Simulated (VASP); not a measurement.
# AlSi16C15 (a cell with a defect) in VASP: notebook

AlSi16C15 (a cell with a defect) is run at these levels: LDA, PBE; tasks: single point.

Everything below comes from runs of VASP 6.6.1. Logs are shortened: lines on timing, memory, paths and dates and some standing lists are left out, and cuts for length are marked.

### Step 1. The cell of the first run

The cell holds a defect, 32 atoms: a = 6.188 Å, b = 6.188 Å, c = 10.129 Å, α = 90.00°, β = 90.00°, γ = 120.00°.

### Step 2. Single point, LDA

INCAR reads:

```
PREC = Accurate
ENCUT = 520
EDIFF = 1E-6
ISMEAR = -1
SIGMA = 0.01
LREAL = Auto
LASPH = T
NELM = 120
ALGO = Normal
ISIF = 2
LWAVE = F
LCHARG = F
NBANDS = 86
NELECT = 128.0
GGA_COMPAT = F
```

KPOINTS reads:

```
Automatic mesh
0
Gamma
  1 1 1
  0.25 0.25 0.25
```

POSCAR reads:

```
AlSi16C15
1.0
    6.1879230256      0.0000000581      0.0000000000
   -3.0939615631      5.3588985078      0.0000000000
    0.0000000000      0.0000000000     10.1287833594
Si C Al
16 15 1
Direct
    0.3328693069      0.1678809151      0.9366218554
    0.1672939623      0.3352065471      0.4285472415
    0.0156752099      0.0302903397      0.6755789324
    0.0008817732      0.0053456037      0.1912691143
    0.3315379441      0.6633396046      0.9372760481
    0.1668197486      0.8355461667      0.4375698231
    0.0172054954      0.4810618688      0.6742328440
    0.0011624959      0.4981196337      0.1914718610
    0.8368554232      0.1671617511      0.9370977802
    0.6658977812      0.3344474539      0.4377426344
    0.4995073057      0.0004549496      0.6903509373
    0.4987537233      0.0015272999      0.1858373647
    0.8341645863      0.6652576956      0.9717431585
    0.6659192514      0.8358004661      0.4374622693
    0.4715276960      0.4870141310      0.6763305656
    0.4945108712      0.4995942966      0.1913685198
    0.3345438774      0.1678474416      0.7495169829
    0.1655425138      0.3349649844      0.2499326779
    0.0048557835      0.0097180349      0.4909585544
    0.0061278655      0.0111481293      0.0094983346
    0.3341218759      0.6656829393      0.7509195714
    0.1662534225      0.8358580031      0.2503444411
    0.0048394487      0.4971201480      0.4901264075
    0.0049806073      0.4941639702      0.0099668668
    0.8344878017      0.1641959971      0.7506837930
    0.6639302270      0.3340909563      0.2503932249
    0.5001505321      0.0010355219      0.5021254034
    0.4999578506      0.0005066246     -0.0009851566
    0.6639206102      0.8367291940      0.2505421514
    0.4933834315      0.4970848476      0.4914714241
    0.4879104755      0.4945489691      0.0098148711
    0.8378457012      0.6648816102      0.7587397807
```

Potentials or basis: VASP PAW LDA potentials, release 64 (Si, C, Al).

Command:

```bash
$ cat potpaw_LDA.64/Si/POTCAR potpaw_LDA.64/C/POTCAR potpaw_LDA.64/Al/POTCAR > POTCAR
$ mpirun -np 1 vasp_std > vasp.out
```

OUTCAR:

```text
PREC = Accurate
   ENCUT = 520
   EDIFF = 1E-6
   ISMEAR = -1
   LREAL = Auto
   LASPH = T
   NELM = 120
   ISIF = 2
   NELECT = 128.0

 ion  position               nearest neighbor table
   1  0.333  0.168  0.937-  17 1.90  28 1.90  20 1.90  31 1.90   9 3.07   5 3.07  11 3.07  12 3.09
                            13 3.11   5 3.12  13 3.12   9 3.12   4 3.13  16 3.13  15 3.15   3 3.15
   2  0.167  0.335  0.429-  18 1.81  23 1.85  19 1.86  30 1.86   7 2.95  16 2.97   8 2.98   4 2.98
                             3 2.99  15 2.99  10 3.09   6 3.09  14 3.09  14 3.10   6 3.10  10 3.10
   3  0.016  0.030  0.676-  25 1.86  17 1.87  19 1.87  32 2.13   7 2.78  15 2.82   2 2.99   6 3.04
                            14 3.06  11 3.09  11 3.11   9 3.15   1 3.15
   4  0.001  0.005  0.191-  20 1.84  18 1.86  22 1.89  29 1.90  13 2.88   2 2.98   8 3.05  16 3.06
                            14 3.07   6 3.08  12 3.09  12 3.10   9 3.11  16 3.13   1 3.13   8 3.14
   5  0.332  0.663  0.937-  21 1.89  31 1.89  24 1.90  28 1.91   9 3.07   1 3.07  11 3.09  12 3.10
                            13 3.10  16 3.11   1 3.12   9 3.12  13 3.12   8 3.12  15 3.14
   6  0.167  0.836  0.438-  19 1.88  23 1.89  22 1.90  27 1.90   3 3.04   7 3.06   4 3.08   8 3.08
                            14 3.09  10 3.09   2 3.09   2 3.10  10 3.10  14 3.10  12 3.11  11 3.12
   7  0.017  0.481  0.674-  23 1.87  25 1.87  21 1.87  32 2.13   3 2.78  15 2.79   2 2.95  10 3.05
                             6 3.06  11 3.10  11 3.11
   8  0.001  0.498  0.191-  24 1.84  18 1.85  26 1.90  22 1.91  13 2.86   2 2.98  16 3.05   4 3.05
                            10 3.07   6 3.08  12 3.09  12 3.10   5 3.12   9 3.13   4 3.14  16 3.14
   9  0.837  0.167  0.937-  25 1.89  20 1.89  24 1.90  28 1.91   5 3.07   1 3.07  11 3.08  12 3.10
                            13 3.11   4 3.11  13 3.12   1 3.12   5 3.12   8 3.13   3 3.15
  10  0.666  0.334  0.438-  30 1.88  23 1.89  26 1.90  27 1.90  15 3.05   7 3.05   8 3.07  16 3.08
                            14 3.09   6 3.09   2 3.09   6 3.10   2 3.10  14 3.10  12 3.11  11 3.12
  11  0.500  0.000  0.690-  17 1.88  21 1.90  25 1.90  27 1.91   1 3.07   9 3.08   5 3.09   3 3.09
                            15 3.10   7 3.10  15 3.10   3 3.11   7 3.11  14 3.12   6 3.12  10 3.12
  12  0.499  0.002  0.186-  29 1.89  28 1.89  22 1.90  26 1.90   1 3.09   8 3.09   4 3.09  16 3.09
                            16 3.10   4 3.10   8 3.10   5 3.10   9 3.10   6 3.11  14 3.11  10 3.11
  13  0.834  0.665  0.972-  24 1.87  20 1.89  31 1.90  32 2.16   8 2.86  16 2.87   4 2.88   5 3.10
                             1 3.11   9 3.11   9 3.12   1 3.12   5 3.12
  14  0.666  0.836  0.437-  27 1.89  29 1.89  19 1.90  30 1.90   3 3.06  15 3.06   4 3.07  16 3.08
                            10 3.09   6 3.09   2 3.09   2 3.10   6 3.10  10 3.10  12 3.11  11 3.12
  15  0.472  0.487  0.676-  21 1.86  17 1.87  30 1.88  32 2.13   7 2.79   3 2.82   2 2.99  10 3.05
                            14 3.06  11 3.10  11 3.10   5 3.14   1 3.15
  16  0.495  0.500  0.191-  31 1.84  18 1.86  26 1.89  29 1.90  13 2.87   2 2.97   8 3.05   4 3.06
                            14 3.08  10 3.08  12 3.09  12 3.10   5 3.11   4 3.13   1 3.13   8 3.14
  17  0.335  0.168  0.750-  15 1.87   3 1.87  11 1.88   1 1.90
  18  0.166  0.335  0.250-   2 1.81   8 1.85  16 1.86   4 1.86
  19  0.005  0.010  0.491-   2 1.86   3 1.87   6 1.88  14 1.90
  20  0.006  0.011  0.009-   4 1.84   9 1.89  13 1.89   1 1.90
  21  0.334  0.666  0.751-  15 1.86   7 1.87   5 1.89  11 1.90
  22  0.166  0.836  0.250-   4 1.89   6 1.90  12 1.90   8 1.91
[... 8 lines left out ...]
  31  0.488  0.495  0.010-  16 1.84   5 1.89  13 1.90   1 1.90
  32  0.838  0.665  0.759-   7 2.13   3 2.13  15 2.13  13 2.16

  LATTYP: Found a hexagonal cell.
 ALAT       =     6.1879230256
 C/A-ratio  =     1.6368631797

  Lattice vectors:

 A1 = (   6.1879230256,   0.0000000581,   0.0000000000)
 A2 = (  -3.0939615631,   5.3588985078,   0.0000000000)
 A3 = (   0.0000000000,   0.0000000000,  10.1287833594)

Analysis of symmetry for initial positions (statically):
=====================================================================
 Subroutine PRICEL returns:
 Original cell was already a primitive cell.

 Routine SETGRP: Setting up the symmetry group for a
 hexagonal supercell.

 Subroutine GETGRP returns: Found  1 space group operations
 (whereof  1 operations were pure point group operations)
 out of a pool of 24 trial point group operations.

The static configuration has the point symmetry C_1 .

Analysis of symmetry for dynamics (positions and initial velocities):
=====================================================================
 Subroutine PRICEL returns:
 Original cell was already a primitive cell.

 Routine SETGRP: Setting up the symmetry group for a
 hexagonal supercell.

[... 102 lines left out ...]

  Cartesian coordinates                     Fractional coordinates (reciprocal lattice)
     0.161605112  0.093302757  0.000000000     1.000000000  0.000000000  0.000000000
    -0.000000002  0.186605511  0.000000000     0.000000000  1.000000000  0.000000000
     0.000000000  0.000000000  0.098728541     0.000000000  0.000000000  1.000000000

  Length of vectors
     0.186605511  0.186605511  0.098728541

  Shift w.r.t. Gamma in fractional coordinates (k-lattice)
     0.250000000  0.250000000  0.250000000

 Subroutine IBZKPT returns following result:
 ===========================================

 Found      6 irreducible k-points:

 Following reciprocal coordinates:
            Coordinates               Weight
  0.250000  0.250000  0.250000      2.000000
 -0.250000  0.500000  0.250000      2.000000
  0.500000  0.250000  0.250000      2.000000
 -0.250000 -0.250000  0.250000      2.000000
  0.250000  0.500000  0.250000      2.000000
  0.500000 -0.250000  0.250000      2.000000
   k-points           NKPTS =      6   k-points in BZ     NKDIM =      6   number of bands    NBANDS=     86
   number of dos      NEDOS =    301   number of ions     NIONS =     32
   total plane-waves  NPLWV = 184320
   dimension x,y,z NGX =    48 NGY =   48 NGZ =   80
   dimension x,y,z NGXF=    96 NGYF=   96 NGZF=  160
   ions per type =              16  15   1
   NGX,Y,Z   is equivalent  to a cutoff of  12.90, 12.90, 13.13 a.u.
   NGXF,Y,Z  is equivalent  to a cutoff of  25.79, 25.79, 26.26 a.u.
 SYSTEM =  unknown system
   PREC   = accura    normal or accurate (medium, high low for compatibility)
   ISTART =      0    job   : 0-new  1-cont  2-samecut
   ICHARG =      2    charge: 1-file 2-atom 10-const
   ISPIN  =      1    spin polarized calculation?
   LNONCOLLINEAR =      F non collinear calculations
   LSORBIT =      F    spin-orbit coupling
   LASPH  =      T    aspherical Exc in radial PAW
   ENCUT  =  520.0 eV  38.22 Ry    6.18 a.u.  11.51 11.51 18.83*2*pi/ulx,y,z
   NELM   =    120;   NELMIN=  2; NELMDL= -5     # of ELM steps
   EDIFF  = 0.1E-05   stopping-criterion for ELM
   LREAL  =      T    real-space projection
   EDIFFG = 0.1E-04   stopping-criterion for IOM
   NSW    =      0    number of steps for IOM
   IBRION =     -1    ionic relax: 0-MD 1-quasi-New 2-CG
   NFREE  =      0    steps in history (QN), initial steepest desc. (CG)
   ISIF   =      2    stress and relaxation
   ISYM   =      2    0-nonsym 1-usesym 2-fastsym
   POTIM  = 0.5000    time-step for ionic-motion
   TEBEG  =    0.0;   TEEND  =   0.0 temperature during run
   PSTRESS=    0.0 pullay stress
   NELECT =     128.0000    total number of electrons
   NUPDOWN=      -1.0000    fix difference up-down
   EMIN   =  10.00;   EMAX   =-10.00  energy-range for DOS
   EFERMI =   0.00;   METHOD = LEGACY
   ISMEAR =    -1;   SIGMA  =   0.01  broadening in eV -4-tet -1-fermi 0-gaus
   EFERMI_NEDOS =   21; number of points for ismear=-14 and -15
   IALGO  =     38    algorithm
   IMIX   =      4    mixing-type and parameters
     AMIX     =   0.40;   BMIX     =  1.00
     AMIX_MAG =   1.60;   BMIX_MAG =  1.00
  volume/ion in A,a.u.               =      10.50        70.83
  Fermi-wavevector in a.u.,A,eV,Ry     =   1.186913  2.242940 19.167379  1.408763
  Thomas-Fermi vector in A             =   2.323076
   LORBIT       =      0    0 simple, 1 ext, 2 COOP (PROOUT), +10 PAW based schemes
   GGA     = CA    functional components
   LHFCALC =     F    Hartree Fock is set to
   AEXX    =    0.0000 exact exchange contribution
   IVDW    =     0    specifies the selected vdW correction
   LEPSILON=     F    determine dielectric tensor
   LRPA    =     F    only Hartree local field effects (RPA)
 non-spin polarized calculation
  energy-cutoff  :      520.00
  volume of cell :      335.88
 maximum number of plane-waves:      9024
 NGX is ok and might be reduce to    48
   NGX = 23   NGY = 23   NGZ = 37

 number of electron     128.0000000 magnetization

 Free energy of the ion-electron system (eV)
  ---------------------------------------------------
  ext. energy  EPLUGINS =         0.00000000
  ---------------------------------------------------
  free energy    TOTEN  =      -249.28328238 eV

  energy without entropy =     -249.28328238  energy(sigma->0) =     -249.28328238

 E-fermi :   9.9208     XC(G=0): -11.5798

 val. band max:        9.6377591563   @ k =   0.2500   0.5000   0.2500
 cond. band min:      11.3688173271   @ k =   0.5000   0.2500   0.2500
 fundamental gap:      1.7310581707
 Fermi energy:         9.9207944359

 k-point     1 :       0.2500    0.2500    0.2500
  band No.  band energies     occupation
      1      -6.5114      2.00000
      2      -5.8191      2.00000
      3      -5.5525      2.00000
      4      -5.4025      2.00000
      5      -4.9195      2.00000
      6      -4.7808      2.00000
[... 463 lines left out ...]
     75      13.4622      0.00000
     76      13.6158      0.00000
 [bands above 76 left out]

------------------------ aborting loop because EDIFF is reached ----------------------------------------

  FORCE on cell =-STRESS in cart. coord.  units (eV):
  Direction    XX          YY          ZZ          XY          YZ          ZX
  --------------------------------------------------------------------------------------
  -------------------------------------------------------------------------------------
  Total       15.4337540     13.9490207     32.7367916     -1.4791485     -0.0495077     -0.1889069
  in kB       73.6214618     66.5390478    156.1597040     -7.0557736     -0.2361597     -0.9011160
  external PRESSURE =      98.7734045 kB  Pullay stress =       0.0000000 kB

 VOLUME and BASIS-vectors are now :
 -----------------------------------------------------------------------------
  energy-cutoff  :      520.00
  volume of cell :      335.88
      direct lattice vectors                 reciprocal lattice vectors
     6.187923026  0.000000058  0.000000000     0.161605112  0.093302757  0.000000000
    -3.093961563  5.358898508  0.000000000    -0.000000002  0.186605511  0.000000000
     0.000000000  0.000000000 10.128783359     0.000000000  0.000000000  0.098728541

 POSITION                                       TOTAL-FORCE (eV/Angst)
 -----------------------------------------------------------------------------------
      1.54035      0.89966      9.48684        -0.122403      0.077648      0.009036
     -0.00191      1.79634      4.34066         0.118693     -0.047746     -0.046891
      0.00328      0.16232      6.84279         0.125760     -0.008815     -0.024407
     -0.01108      0.02865      1.93732        -0.030269      0.123240     -0.057849
     -0.00082      3.55477      9.49347        -0.012174      0.058363      0.017461
     -1.55288      4.47761      4.43205         0.108606     -0.051867     -0.039493
[... 24 lines left out ...]
      1.48904      2.65024      0.09941         0.190026      0.028608     -0.010505
      3.12741      3.56303      7.68511        -0.078114      0.021074     -0.046424
 -----------------------------------------------------------------------------------
    total drift:                               -0.001119     -0.030646     -0.028901

  FREE ENERGIE OF THE ION-ELECTRON SYSTEM (eV)
  ---------------------------------------------------
  free  energy   TOTEN  =      -249.2832823820 eV

  energy  without entropy=     -249.2832823820  energy(sigma->0) =     -249.28328238
```

Wall time 7.7 min (1 thread of Intel Xeon 8481C, shared host); peak memory 0.39 GiB.

Results:

```yaml
Free_energy: -249.2833 eV
Largest_force: 0.335 eV/Å
```

Forces on the atoms (eV/Å):
```
Si  -0.122  0.078  0.009
Si   0.119 -0.048 -0.047
Si   0.126 -0.009 -0.024
Si  -0.030  0.123 -0.058
Si  -0.012  0.058  0.017
Si   0.109 -0.052 -0.039
Si   0.048  0.015  0.140
Si  -0.067  0.080  0.013
Si  -0.074  0.033  0.026
Si   0.133 -0.075 -0.062
Si   0.163 -0.079 -0.009
Si  -0.104  0.063 -0.010
Si  -0.303  0.142 -0.009
Si   0.127 -0.078  0.028
Si   0.075 -0.091 -0.051
Si  -0.084 -0.006 -0.054
C   -0.199  0.089  0.103
C    0.097 -0.087  0.051
C   -0.152  0.008  0.039
C    0.008 -0.108  0.067
C   -0.158 -0.008 -0.155
C    0.145 -0.091  0.029
C   -0.078  0.003  0.090
C    0.126 -0.084  0.049
C   -0.099  0.160 -0.124
C    0.165 -0.091  0.047
C   -0.077  0.036 -0.008
C    0.075 -0.061  0.012
C    0.161 -0.098 -0.025
C   -0.229  0.128  0.014
C    0.190  0.029 -0.011
Al  -0.078  0.021 -0.046
```

Levels at points of the mesh, in eV from the Fermi level:
```csv
k point,band 61,band 62,band 63,band 64,band 65,band 66,band 67,band 68
"(0.25, 0.25, 0.25)",-2.73,-1.49,-0.85,-0.30,1.46,1.67,1.94,2.17
```

Caveat: the k points lie up to 0.59 Å⁻¹ apart; the cell carries a net charge on a neutralising background, which shifts energy and pressure; the cell is charged against a uniform background, so pressure and absolute levels hang on convention.

(Continued in part 2 of 2.)
